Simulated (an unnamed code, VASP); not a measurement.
# NiPt: VASP beside the unnamed code

Aim: how closely do two programs agree when they are given the same cell, functional and k mesh? Of the first pair: The cell is taken from a series of runs on this material, whose earlier steps may have relaxed, scaled, displaced or heated it; both programs get it as it stands.

Calculated with the unnamed code; plane waves, with VASP 6.6.1 beside it; BLYP with D3(BJ), PBE with D3(BJ) and PBEsol with D3(BJ).

### 1. The starting structure

The structure is tetragonal, space group P4/mmm (No. 123). The conventional cell has a = 2.710 Å, b = 2.710 Å, c = 3.578 Å, α = 90.00°, β = 90.00°, γ = 90.00°. Nearest to Ni lie 8 Pt at 2.62 Å and 4 Ni at 2.71 Å. Pt has 8 Ni at 2.62 Å and 4 Pt at 2.71 Å nearest. Farther neighbours are not listed.

### 2. The unnamed code: relaxation of cell and atoms, BLYP with D3(BJ)

The unnamed code runs on its default PAW (the set named soft_2) files.

The relaxed volume is the usual yardstick between codes: in a stiff, nearly cubic crystal its relative difference is about their pressure difference at one cell divided by the bulk modulus.

Input file input.yaml:

```yaml
crystal:
  lattice:
    - [2.7099397941, 0.0, 0.0]
    - [0.0, 2.7099397941, 0.0]
    - [0.0, 0.0, 3.57832]
  atoms:
    - { symbol: Ni, position: [0.5, 0.5, 0.5], spin: 2.0 }
    - { symbol: Pt, position: [0.0, 0.0, 0.0] }
kpoints:
  mp_grid: { grid: [14, 14, 10] }
hamiltonian:
  xc: blyp
  dispersion: d3bj
scf:
  occupations: { method: gaussian, width: 0.1 }
output:
  forces: true
  stress: true
  eigenvalues: true
  populations: true
magnetization:
  spin_polarized: true
relax:
  adjacent_minimum: "off"
  f_tol: 0.005
  max_steps: 60
  cell: { stress_tol: 0.03 }
```

Run with:

```bash
> dft run input.yaml --threads 4 --pin off --max-ram 8192MiB --backend cpu --events-out ev --progress --plain --runs-dir out
```

Numbers of over 12 decimals in the logs are rounded to 6 here.

Log:

```text
Engine: dft, aarch64-unknown-linux-gnu
Pseudopotentials: kind: paw
Pseudopotential: Ni, paw, valence charge 18, recommended cutoff 420 eV (normal), Ni.paw
Pseudopotential: Pt, paw, valence charge 18, recommended cutoff 420 eV (normal), Pt.paw
Functional definition: BLYP
  parameter beta = 0.0042
  parameter a = 0.04918
  parameter b = 0.132
  parameter c = 0.2533
  parameter d = 0.349
  exchange = b88_x(beta = beta)
  correlation = lyp_c(a = a, b = b, c = c, d = d)
Crystal: 2 atoms, lattice volume = 26.278 Å³
Basis set: ecut = 420 eV, 519 PW (Γ), exchange–correlation on 40×40×48 points (8 copies of the dense FFT grid, shifted against one another)
Bands: 23, of which v1, the nominal top of the filled ones, is band 18 counted from 1 (17 counted from 0)
Symmetry: 16 space group operations
Space group: P4/mmm (ITA 123), of the structure as read, at distance tolerance 3.0e-5 Å
Magnetic group: BNS 123.339 (UNI 999), of the structure as read, at distance tolerance 3.0e-5 Å
k-points: 216 of 1960
Non-local potential: Ni, projectors of the file, l = 0: 3, l = 1: 2, l = 2: 3, l = 3: 1
Non-local potential: Pt, projectors of the file, l = 0: 3, l = 1: 2, l = 2: 2, l = 3: 1
PAW form: soft (Blöchl's): semilocal exchange-correlation on the pseudo side does not see the compensation charge
PAW frozen core: Ni, regenerated for the run's functional, and the local potential with it (the file was generated under x = pbe(κ = 0.804, μ = 0.219515), c = pbe(β = 0.066725))
PAW frozen core: Pt, regenerated for the run's functional, and the local potential with it (the file was generated under x = pbe(κ = 0.804, μ = 0.219515), c = pbe(β = 0.066725))
PAW one-centre angular grid: Ni, 590 points (default); XC on 64 Gauss nodes
PAW one-centre angular grid: Pt, 590 points (default); XC on 64 Gauss nodes
Initial density: superposition of atomic densities (chi_scale 0.1, normalization cell)
Starting moments: Σ|m| = 2 μB on 1 of 2 sites
Initial wavefunctions: pseudopotential atomic-orbital guess
Functional: x = b88, c = lyp
SCF iter   1: F=—  HF=-18398.884002 eV  |F-HF|=—  |Δ(HF+E_count)|=         —  Δρ=8.38e-2 (↑4.54e-2 ↓8.38e-2)  dr2=3.00e0  dr2_m=5.61e-1  M=1.611 μB ∫|m|=1.675 μB  β_m=0.30  ethr=3.10e-3  ⟨swp⟩=4.9  Hψ=37123  notcnv=0
Mixer restart at iter 1: flushing history
preconditioner: auto → none  [metal: Δε(μ)=0.001 eV  Ē_g=10.097 eV  σ=0.100 eV  W_gap=0.01  n_scr=6 (ndim 8)  ℏωp=32.4 eV  f_vac=0.000  D(μ)=2.68/eV (n_scr^D=36)  sad-step TF]
SCF iter   2: F=—  HF=-18399.278797 eV  |F-HF|=—  |Δ(HF+E_count)|=   3.95e-1  Δρ=6.75e-2 (↑3.44e-2 ↓6.75e-2)  dr2=1.42e0  dr2_m=4.50e-1  M=1.511 μB ∫|m|=1.592 μB  β_m=0.65  ethr=3.10e-3  ⟨swp⟩=2.0  Hψ=15201  notcnv=0  defer=205
SCF iter   3: F=—  HF=-18400.316746 eV  |F-HF|=—  |Δ(HF+E_count)|=    1.04e0  Δρ=3.87e-2 (↑3.87e-2 ↓9.10e-3)  dr2=3.10e-1  dr2_m=5.88e-2  M=1.260 μB ∫|m|=1.368 μB  β_m=0.64  ethr=3.10e-3  ⟨swp⟩=3.1  Hψ=17862  notcnv=0  defer=206
SCF iter   4: F=—  HF=-18400.474556 eV  |F-HF|=—  |Δ(HF+E_count)|=   1.58e-1  Δρ=7.47e-2 (↑2.34e-2 ↓7.47e-2)  dr2=2.02e0  dr2_m=1.70e-1  M=1.113 μB ∫|m|=1.215 μB  β_m=0.25  ethr=8.61e-4  ⟨swp⟩=2.9  Hψ=24066  notcnv=0  defer=215  recentre
SCF iter   5: F=—  HF=-18400.245297 eV  |F-HF|=—  |Δ(HF+E_count)|=   2.29e-1  Δρ=1.80e-2 (↑1.80e-2 ↓5.74e-3)  dr2=3.17e-2  dr2_m=2.89e-2  M=1.086 μB ∫|m|=1.195 μB  β_m=0.70  ethr=8.61e-4  ⟨swp⟩=3.0  Hψ=23324  notcnv=0  defer=224
SCF iter   6: F=—  HF=-18400.263826 eV  |F-HF|=—  |Δ(HF+E_count)|=         —  Δρ=1.02e-2 (↑1.02e-2 ↓9.99e-3)  dr2=3.53e-3  dr2_m=2.33e-2  M=0.932 μB ∫|m|=1.007 μB  β_m=0.70  ethr=8.79e-5  ⟨swp⟩=2.1  Hψ=20251  notcnv=0  defer=223
Mixer restart at iter 6: flushing history
SCF iter   7: F=—  HF=-18400.266436 eV  |F-HF|=—  |Δ(HF+E_count)|=   2.61e-3  Δρ=8.10e-3 (↑3.67e-3 ↓8.10e-3)  dr2=7.10e-3  dr2_m=7.88e-3  M=0.958 μB ∫|m|=1.034 μB  β_m=0.85  ethr=9.80e-6  ⟨swp⟩=2.0  Hψ=17363  notcnv=0  defer=220
SCF iter   8: F=—  HF=-18400.277093 eV  |F-HF|=—  |Δ(HF+E_count)|=   1.07e-2  Δρ=1.38e-2 (↑7.54e-3 ↓1.38e-2)  dr2=9.93e-2  dr2_m=2.70e-3  M=0.916 μB ∫|m|=0.992 μB  β_m=0.58  ethr=9.80e-6  ⟨swp⟩=2.3  Hψ=19793  notcnv=0  defer=223  recentre
SCF iter   9: F=—  HF=-18400.265772 eV  |F-HF|=—  |Δ(HF+E_count)|=   1.13e-2  Δρ=2.32e-3 (↑1.04e-3 ↓2.32e-3)  dr2=1.70e-3  dr2_m=1.04e-4  M=0.959 μB ∫|m|=1.036 μB  β_m=0.47  ethr=9.80e-6  ⟨swp⟩=2.0  Hψ=23110  notcnv=0  defer=210
SCF iter  10: F=—  HF=-18400.265376 eV  |F-HF|=—  |Δ(HF+E_count)|=   3.96e-4  Δρ=3.07e-4 (↑3.07e-4 ↓2.29e-4)  dr2=1.06e-5  dr2_m=1.33e-5  M=0.957 μB ∫|m|=1.035 μB  β_m=0.67  ethr=4.71e-6  ⟨swp⟩=2.1  Hψ=13126  notcnv=0  defer=212
SCF iter  11: F=—  HF=-18400.265397 eV  |F-HF|=—  |Δ(HF+E_count)|=   2.05e-5  Δρ=1.08e-4 (↑9.42e-5 ↓1.08e-4)  dr2=8.84e-6  dr2_m=2.86e-7  M=0.960 μB ∫|m|=1.038 μB  β_m=0.76  ethr=2.93e-8  ⟨swp⟩=2.0  Hψ=16223  notcnv=0  defer=212
[...]
SCF 2 converged in 8 iterations: F = -18400.265453 eV  dr2 = 6.23e-9
relax step   2: F+E_penalty+E_count = -18400.26545272 eV  Δ(F+E_penalty+E_count) = -5.548e-5 eV  max|allowed force component| = 3.353e-30 eV/Å  Δτ_max = 0.0000 Å  P = +0.050 GPa  Ω = 26.234 Å³  energy of the carried Pulay correction = +1.909e-5 eV  (8 SCF iters, dr2 threshold 2.00e-7 eV, accepted)
[...]
relax step   3: F+E_penalty+E_count = -18400.26545106 eV  Δ(F+E_penalty+E_count) = +1.659e-6 eV  max|allowed force component| = 3.139e-28 eV/Å  Δτ_max = 0.0000 Å  P = -0.000 GPa  Ω = 26.240 Å³  energy of the carried Pulay correction = +1.639e-5 eV  (7 SCF iters, dr2 threshold 7.38e-9 eV, accepted)
[...]
relax step   4: F+E_penalty+E_count = -18400.26543427 eV  Δ(F+E_penalty+E_count) = +1.679e-5 eV  max|allowed force component| = 3.187e-28 eV/Å  Δτ_max = 0.0000 Å  P = -0.000 GPa  Ω = 26.240 Å³  stress off target by 1.43e-3 GPa  SCF on the basis re-selected at this cell (its energy is not comparable with the rows above)  (10 SCF iters)
basis re-selected at this cell: Δ(F+E_penalty+E_count) = +1.679e-5 eV, ΔP = -0.000 GPa vs the last step (what re-selecting the basis moved, of the pressure what is left beyond the Pulay correction that the steps carried, after the strain that the cell walked since its last selection, with what the two solves' SCF thresholds leave and, on support functions, any second-order correction that the steps lacked; it is no m [...]
SCF converged after 10 iterations
Magnetization: 0.9570 μB (18.4785 up, 17.5215 down)
Absolute magnetization: 1.0356 μB (∫|ρ↑−ρ↓|, with the PAW one-centre terms)
Spin contamination: 0.0100 ħ² per cell (⟨S²⟩ above its minimum at these occupations)
Per-site moments (μB) at R_I (Å): [(0.663836, 1.080948), (0.324274, 1.080948)]
Free energy (F): -18400.265434 eV
Harris-Foulkes:  -18400.265434 eV  (|F-HF|=3.64e-12)
Internal energy: -18400.252560 eV  (E = F + TS)
E sigma→0 (E₀):  -18400.258997 eV
Entropy (-TS):   -0.012875 eV (-6.437 meV/atom)
Fermi energy:    21.378696 eV
--- Per-component energies (eV) ---
  E_band       = -386.464406
  E_kinetic    = 923.153611
  E_local      = -5021.460271  (includes V_loc(G=0)·N_el)
  E_nonlocal   = 832.724229
  E_hartree    = 2050.489812
  E_xc         = -341.859835
  E_vxc        = -405.441506  (∫ρ·V_xc dr)
  E_paw        = -11127.517138  (= ΣΔE_a)
  E_vpaw       = -816.420797  (= ΣTr[D̂ρ^β])
  E_aug_tail   = 0.000669  (compensation charges beyond the density's cutoff)
  E_ewald      = -5713.095553
  E_disp       = -2.831384  (pairwise vdW)
  E_core_change = 0.143300  (= ΣΔE_core)
  E_smearing   = -0.012875  (= −TS)
  E_closure    = 0.000000  (closes the sum)
  Σ components = -18400.265434   (vs F -18400.265434, Δ=0.00e0)
--- Forces (eV/Å), atoms counted from 1 ---
  atom   1  Ni     0.00000000     0.00000000     0.00000000
  atom   2  Pt    -0.00000000    -0.00000000     0.00000000
  max |Σ_I F_I| component: 4.35e-28 eV/Å
--- Stress (GPa, compression-positive) ---
        0.000234      -0.000000      -0.000000
       -0.000000       0.000234      -0.000000
       -0.000000      -0.000000      -0.001434
  P = ⅓ Tr σ = -0.0003 GPa (-0.003 kbar)
--- Band table (eV; the first three rows and the last of 432) ---
  k-point 0 ↑: bands = [... 14 lower, 19.7165, 20.3083, 21.1643, 21.3084, 21.3084, 24.5779, 32.2552, 33.1831, ... 1 higher]
  k-point 1 ↑: bands = [... 14 lower, 19.7460, 20.2572, 21.1300, 21.1850, 21.1850, 23.8952, 33.1043, 33.4654, ... 1 higher]
  k-point 2 ↑: bands = [... 14 lower, 19.8312, 20.1129, 20.8540, 20.8540, 21.0324, 22.4322, 34.2678, 34.2678, ... 1 higher]
  k-point 215 ↓: bands = [... 14 lower, 20.1711, 20.4280, 21.2964, 22.3783, 28.6875, 28.9474, 28.9474, 30.4366, ... 1 higher]
--- Relaxed structure (3 steps of the walk, 3 accepted, 1 SCFs on fresh bases) ---
  F+E_penalty+E_count = -18400.26543427 eV   max|allowed force component| = 3.187e-28 eV/Å   (the final SCF, on the basis selected at the relaxed cell)
  cell:  # Å, volume = 26.2402 Å³
    - [2.708329, 0, 0.0]
    - [0, 2.708329, 0.0]
    - [0.0, 0.0, 3.577369]
  atoms:
    - { symbol: Ni, position: [0.5, 0.5, 0.500000] }
    - { symbol: Pt, position: [0, 0, 0.0] }
--- Löwdin populations: 2 sites ---
  site symbol       q [e]    m [muB]
     0     Ni     17.6570     0.6401
     1     Pt     18.0132     0.3471
  spilling = 0.009162 (of n_electrons = 36.000000)
```

Elapsed: 18 s, on 4 threads of Arm Neoverse V2, shared host; peak memory 0.53 GiB.

[end of part 1 of 3]

[Lines on the potential files, build, host, timing and source positions are cut from VASP's logs without a mark.]

[Logs are printed without paths, hosts, clocks, repeated set-up lines and the standing remarks that a program may print on its own settings, such as how far it seeks lower states.]

[Hosts, paths, dates, database ids (printed as entryN), source tags and the programs' standing remarks are cut or masked in the printed files.]

[VASP runs that did not converge can be left out without a line of their own.]
